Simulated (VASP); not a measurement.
# Lattice vibrations of MnS, part 4 of 4

Wanted: whether MnS is dynamically stable, and its vibrational spectrum. The start is a computed cell from the Materials Project.

VASP 6.6.1, plane waves and PAW; the level of theory is named at each step.

So far. Step 3 (Relax the host again, on a new basis): The run ended after 6 ionic steps, 0.008 eV below its first step, once forces and stress met EDIFFG = -0.02. Step 4 (Tight relaxation): The run ended after 4 ionic steps, 0.001 eV below its first step, once forces and stress met EDIFFG = -0.002.

## 5. Force constants in the supercell (continued)

Level of this step: PBEsol, spin-polarised from a ferromagnetic start; plane waves and PAW (Mn, S) (VASP).

Parts of OUTCAR (step 5):

```text
   k-points           NKPTS =     13   k-points in BZ     NKDIM =     13   number of bands    NBANDS=    279

   ENCUT  =  350.0 eV  25.72 Ry    5.07 a.u.  16.05 16.05 16.05*2*pi/ulx,y,z

   NELECT =     351.0000    total number of electrons

 E-fermi :   6.9965

 spin component 1
 k-point     1 :       0.0000    0.0000    0.0000
  band No.  band energies     occupation
    ...
    223       6.6094      1.00979
    224       6.6095      1.00980
    225       6.6095      1.00981
    226       6.6125      1.01027
    227       6.6125      1.01027
    228       7.4025     -0.00724
    229       7.4025     -0.00724
    230       7.4061     -0.00682
    231       7.4067     -0.00675
    232       7.4067     -0.00675
    ...

 k-point     2 :       0.2500    0.0000    0.0000
  band No.  band energies     occupation
    ...
    228       6.7784      1.03216
    229       6.7791      1.03196
    230       6.8005      1.02289
    231       6.8020      1.02205
    232       6.8033      1.02123
    233       7.3377     -0.01829
    234       7.3380     -0.01822
    235       7.3382     -0.01817
    236       7.3444     -0.01686
    237       7.3448     -0.01677
    ...

 POSITION                                       TOTAL-FORCE (eV/Angst)
 -----------------------------------------------------------------------------------
      0.00000      0.00000      0.00000         0.000000      0.000000      0.000774
      0.00000     -2.02566      2.86388         0.000000     -0.015725     -0.012111
      0.00000     -4.05132      5.72776         0.000000     -0.000192     -0.000749
     -1.75427      1.01283      2.86388        -0.013619      0.007863     -0.012111
     -1.75427     -1.01283      5.72776         0.012567      0.007255     -0.011931
     -1.75427     -3.03849      8.59164        -0.000187      0.000622     -0.000077
     -3.50855      2.02566      5.72776        -0.000166      0.000096     -0.000749
     -3.50855      0.00000      8.59164         0.000445     -0.000473     -0.000077
     -3.50855     -2.02566     11.45553        -0.000089     -0.000051      0.000046
      1.75427      1.01283      2.86388         0.013619      0.007863     -0.012111
      1.75427     -1.01283      5.72776        -0.012567      0.007255     -0.011931
      1.75427     -3.03849      8.59164         0.000187      0.000622     -0.000077
      0.00000      2.02566      5.72776         0.000000     -0.014511     -0.011931
      0.00000      0.00000      8.59164         0.000000      0.000000      0.000831
      0.00000     -2.02566     11.45553         0.000000     -0.000189     -0.000253
     -1.75427      3.03849      8.59164         0.000632     -0.000149     -0.000077
     -1.75427      1.01283     11.45553        -0.000164      0.000095     -0.000253
     -1.75427     -1.01283     14.31941         0.000040      0.000023     -0.000142
      3.50855      2.02566      5.72776         0.000166      0.000096     -0.000749
      3.50855      0.00000      8.59164        -0.000445     -0.000473     -0.000077
      3.50855     -2.02566     11.45553         0.000089     -0.000051      0.000046
      1.75427      3.03849      8.59164        -0.000632     -0.000149     -0.000077
      1.75427      1.01283     11.45553         0.000164      0.000095     -0.000253
      1.75427     -1.01283     14.31941        -0.000040      0.000023     -0.000142
[...]
-----------------------------------------------------------------------------------
    total drift:                               -0.000001      0.000000     -0.002540

  FREE ENERGIE OF THE ION-ELECTRON SYSTEM (eV)
  ---------------------------------------------------
  free  energy   TOTEN  =      -404.3179695484 eV

  energy  without entropy=     -404.3196213358  energy(sigma->0) =     -404.31852014

 Eigenvectors and eigenvalues of the dynamical matrix
 ----------------------------------------------------

   1 f  =    8.677849 THz    54.524532 2PiTHz  289.461876 cm-1    35.888682 meV
[...]
-1.754273 -3.038490  8.591644    -0.000000    0.046203    0.032879
     -3.508546  2.025660  5.727763     0.000001    0.046693    0.033230
     -3.508546  0.000000  8.591644    -0.000000    0.046694    0.033229
     -3.508546 -2.025660 11.455525    -0.000001    0.046693    0.033230
      1.754273  1.012830  2.863881    -0.000001    0.046693    0.033230
      1.754273 -1.012830  5.727763     0.000001    0.046693    0.033230
      1.754273 -3.038490  8.591644    -0.000000    0.046694    0.033229
      0.000000  2.025660  5.727763    -0.000000   -0.092895   -0.066110
      0.000000  0.000000  8.591644     0.000000   -0.092896   -0.066108
      0.000000 -2.025660 11.455525    -0.000000   -0.092895   -0.066110
     -1.754273  3.038490  8.591644    -0.000000    0.046203    0.032879
     -1.754273  1.012830 11.455525     0.000001    0.046202    0.032880
     -1.754273 -1.012830 14.319407    -0.000001    0.046202    0.032880
      3.508546  2.025660  5.727763    -0.000001    0.046202    0.032880
      3.508546  0.000000  8.591644    -0.000000    0.046203    0.032879
      3.508546 -2.025660 11.455525     0.000001    0.046202    0.032880
      1.754273  3.038490  8.591644    -0.000000    0.046694    0.033229
      1.754273  1.012830 11.455525    -0.000001    0.046693    0.033230
      1.754273 -1.012830 14.319407     0.000001    0.046693    0.033230
[...]
0.000000  2.025660 18.615229     0.000000    0.202167    0.142134
      0.000000  0.000000 21.479110    -0.000000    0.202169    0.142131

   2 f  =    8.677849 THz    54.524532 2PiTHz  289.461876 cm-1    35.888682 meV
             X         Y         Z           dx          dy          dz
      0.000000  0.000000  0.000000    -0.000001   -0.000284   -0.000202
      0.000000 -2.025660  2.863881     0.000000   -0.000284   -0.000201
      0.000000 -4.051320  5.727763     0.000000   -0.000283   -0.000202
     -1.754273  1.012830  2.863881     0.000000    0.080592    0.057353
     -1.754273 -1.012830  5.727763     0.000000    0.080591    0.057354
     -1.754273 -3.038490  8.591644    -0.000000    0.080592    0.057353
     -3.508546  2.025660  5.727763    -0.000000   -0.080308   -0.057152
     -3.508546  0.000000  8.591644     0.000001   -0.080308   -0.057151
     -3.508546 -2.025660 11.455525    -0.000001   -0.080308   -0.057151
      1.754273  1.012830  2.863881    -0.000001   -0.080308   -0.057151
      1.754273 -1.012830  5.727763    -0.000000   -0.080308   -0.057152
      1.754273 -3.038490  8.591644     0.000001   -0.080308   -0.057151
      0.000000  2.025660  5.727763     0.000000   -0.000283   -0.000202
      0.000000  0.000000  8.591644    -0.000001   -0.000284   -0.000202
      0.000000 -2.025660 11.455525     0.000000   -0.000284   -0.000201
     -1.754273  3.038490  8.591644    -0.000000    0.080592    0.057353
     -1.754273  1.012830 11.455525     0.000000    0.080592    0.057353
     -1.754273 -1.012830 14.319407     0.000000    0.080591    0.057354
      3.508546  2.025660  5.727763     0.000000    0.080591    0.057354
      3.508546  0.000000  8.591644    -0.000000    0.080592    0.057353
      3.508546 -2.025660 11.455525     0.000000    0.080592    0.057353
      1.754273  3.038490  8.591644     0.000001   -0.080308   -0.057151
      1.754273  1.012830 11.455525    -0.000001   -0.080308   -0.057151
      1.754273 -1.012830 14.319407    -0.000000   -0.080308   -0.057152
[...]
0.000000  2.025660 18.615229    -0.000000    0.000616    0.000435
      0.000000  0.000000 21.479110     0.000001    0.000617    0.000434

   3 f  =    8.677849 THz    54.524532 2PiTHz  289.461876 cm-1    35.888682 meV
             X         Y         Z           dx          dy          dz
    [... 9114 further lines ...]
      0.000000  4.051320 15.751347    -0.000000   -0.000000   -0.116999
      0.000000  2.025660 18.615229    -0.000000   -0.000000   -0.116999
      0.000000  0.000000 21.479110    -0.000000   -0.000000   -0.116999

 ELASTIC MODULI CONTR FROM IONIC RELAXATION (kBar)
 Direction    XX          YY          ZZ          XY          YZ          ZX
 --------------------------------------------------------------------------------
 XX           0.0000      0.0000      0.0000      0.0000      0.0000      0.0000
 YY           0.0000      0.0000      0.0000      0.0000      0.0000      0.0000
 ZZ           0.0000      0.0000      0.0000      0.0000      0.0000      0.0000
 XY           0.0000      0.0000      0.0000      0.0000      0.0000      0.0000
 YZ           0.0000      0.0000      0.0000      0.0000      0.0000      0.0000
 ZX           0.0000      0.0000      0.0000      0.0000      0.0000      0.0000
 --------------------------------------------------------------------------------

[... 1 part as in an earlier step ...]

[... 18 further parts left out ...]
```

The magnetic state follows from one typed start and may not be the lowest. The last energy, forces, stress and levels in OUTCAR belong to the last displaced cell, not to the cell of POSCAR.

This step gave:

```
electrons          : 351
lowest frequency   : -2.77e-6 cm⁻¹
highest frequency  : 310.7 cm⁻¹
dynamically stable : yes
zero point energy  : 34.72 meV/atom
heat capacity 300  : 23.15 J/K/mol of atoms
entropy 300        : 30.81 J/K/mol of atoms
```

No long-range dipole term. The phonon branches at the labelled points (cm⁻¹):

| point | branch 1 | branch 2 | branch 3 | branch 4 | branch 5 | branch 6 |
| --- | --- | --- | --- | --- | --- | --- |
| Γ | 0 | 0 | 0 | 260 | 260 | 260 |
| 0.53 of the way | 94 | 94 | 129 | 230 | 230 | 261 |
| L | 149 | 152 | 180 | 186 | 187 | 258 |
| 0.53 of the way | 118 | 128 | 159 | 218 | 258 | 276 |
| B1 | 109 | 114 | 152 | 231 | 291 | 292 |
| jump to B | 109 | 114 | 152 | 231 | 291 | 292 |
| 0.47 of the way | 123 | 125 | 158 | 219 | 257 | 278 |
| Z | 152 | 152 | 176 | 190 | 190 | 261 |
| 0.47 of the way | 93 | 93 | 130 | 229 | 229 | 260 |
| Γ | 0 | 0 | 0 | 260 | 260 | 260 |
| 0.47 of the way | 75 | 118 | 138 | 212 | 247 | 265 |
| X | 114 | 116 | 130 | 253 | 270 | 298 |
| jump to Q | 114 | 116 | 130 | 253 | 270 | 298 |
| 0.47 of the way | 104 | 106 | 113 | 273 | 279 | 307 |
| F | 92 | 99 | 112 | 282 | 282 | 311 |
| 0.53 of the way | 99 | 110 | 113 | 274 | 278 | 307 |
| P1 | 114 | 114 | 132 | 254 | 270 | 298 |
| 0.47 of the way | 125 | 132 | 155 | 221 | 243 | 276 |
| Z | 152 | 152 | 176 | 190 | 190 | 261 |
| jump to L | 149 | 152 | 180 | 186 | 187 | 258 |
| 0.47 of the way | 129 | 135 | 157 | 214 | 235 | 271 |
| P | 114 | 114 | 132 | 254 | 270 | 298 |

The phonon branches as a text plot (rows in cm⁻¹; labels by their first letter):

```
    304 |                                      *******
    291 |            ****                     *       **       **
    278 |           **   **                 **  ******  *     *
    265 |*******  **       *****************  ***   ***  *****  *
    252 | **    **  *     *        ** ***** ** *       *       **
    240 |   *      *              *     *  *  *       ***     **
    227 |    *       ***** *     *       *              **   *
    214 |     *   ***     * *   *         *  *               **
    201 |      *  *        **  *           **            ** *
    188 |       **           **                           **
    175 |      ***           **                           ***
    162 |         ***     ***  *           ***           *   *
    149 |     * **   *****  *** *          **          ** *** **
    136 |    * *  **       *   * *        *  **       * **   ** *
    123 |          ***   **              **   **     ****     ***
    110 |   ***      ****       *           ***********         *
     97 |                        **      * *     ****
     84 |  **                           *
     71 |                         **   ****
     58 | **
     45 |                          *   **
     32 | *                         *  *
     19 |*                          * *
      6 |*                           **
         Γ      L     B|B    Z       Γ        X|Q F  P    Z|L   P
```

Phonon density of states against frequency; read off at these points:

frequency (cm⁻¹), phonon density of states (states/cm⁻¹/cell) and a bar:
```
      0.0     0.0000 
     10.0     0.0001 
     20.0     0.0005 
     30.0     0.0012 #
     40.0     0.0022 #
     50.0     0.0033 ##
     60.0     0.0051 ##
     70.0     0.0074 ####
     80.0     0.0103 #####
     90.0     0.0180 #########
    100.0     0.0307 ###############
    110.0     0.0452 ######################
    113.8     0.0537 ##########################
    120.0     0.0424 #####################
    130.0     0.0343 #################
    140.0     0.0340 #################
    148.5     0.0382 ###################
    150.0     0.0382 ###################
    160.0     0.0211 ##########
    170.0     0.0043 ##
    180.0     0.0002 
    190.0     0.0031 ##
    200.0     0.0113 ######
    210.0     0.0166 ########
    220.0     0.0228 ###########
    230.0     0.0246 ############
    240.0     0.0241 ############
    250.0     0.0296 ##############
    260.0     0.0515 #########################
    263.3     0.0616 ##############################
    270.0     0.0497 ########################
    280.0     0.0395 ###################
    290.0     0.0169 ########
    300.0     0.0081 ####
    310.0     0.0018 #
    320.0     0.0000
```

Heat capacity at constant volume against temperature:

| temperature (K) | heat capacity at constant volume (J/K/mol of atoms) |
| --- | --- |
| 0 | 0 |
| 50 | 5.71 |
| 100 | 14.3 |
| 150 | 18.9 |
| 200 | 21.2 |
| 250 | 22.4 |
| 275 | 22.8 |
| 325 | 23.4 |
| 375 | 23.8 |
| 425 | 24.0 |
| 475 | 24.2 |
| 525 | 24.3 |
| 575 | 24.4 |
| 625 | 24.5 |
| 675 | 24.6 |
| 725 | 24.6 |
| 750 | 24.6 |
| 800 | 24.7 |
| 850 | 24.7 |
| 900 | 24.7 |
| 950 | 24.8 |
| 1000 | 24.8 |

Table of vibrational entropy by temperature:

| temperature (K) | vibrational entropy (J/K/mol of atoms) |
| --- | --- |
| 0 | 0 |
| 50 | 2.35 |
| 100 | 9.19 |
| 150 | 16.0 |
| 200 | 21.8 |
| 250 | 26.6 |
| 275 | 28.8 |
| 325 | 32.7 |
| 375 | 36.0 |
| 425 | 39.0 |
| 475 | 41.7 |
| 525 | 44.1 |
| 575 | 46.4 |
| 625 | 48.4 |
| 675 | 50.3 |
| 725 | 52.1 |
| 750 | 52.9 |
| 800 | 54.5 |
| 850 | 56.0 |
| 900 | 57.4 |
| 950 | 58.7 |
| 1000 | 60.0 |

## 6. Results

```
highest frequency : 311 cm⁻¹
lowest frequency  : -2.8e-6 cm⁻¹
zero point energy : 34.7 meV/atom
heat capacity 300 : 23.2 J/K/mol of atoms
entropy 300       : 30.8 J/K/mol of atoms
```

The spectrum reaches 311 cm⁻¹, and its lowest point lies at 0 cm⁻¹. No mode is imaginary, so the structure is a local minimum as far as this supercell can tell. Frequencies between the wave vectors that fit the supercell are interpolated.

Measured cost of this study's runs, whether or not they are used above (VASP, PBEsol, spin-polarised, MnS), all on 4 MPI ranks of Intel Xeon 6975P-C (Granite Rapids), shared host:

| run | atoms | k-mesh | cutoff | wall time |
| --- | --- | --- | --- | --- |
| cell relaxation | 2 | 6×6×6 | 360 eV | 15 s |
| cell relaxation | 2 | 7×7×7 | 360 eV | 18 s |
| cell relaxation | 2 | 12×12×12 | 350 eV | 37 s |
| finite displacements | 54 | 4×4×4 | 350 eV | 2.7 h |

[Lines on the potential files, build, host, timing and source positions are cut from VASP's logs without a mark.]

[Logs are printed without paths, hosts, clocks, repeated set-up lines and the standing remarks that a program may print on its own settings, such as how far it seeks lower states.]

[Hosts, paths, dates, database ids (printed as entryN), source tags and the programs' standing remarks are cut or masked in the printed files.]

[Runs that stopped without an error message from VASP are left out.]
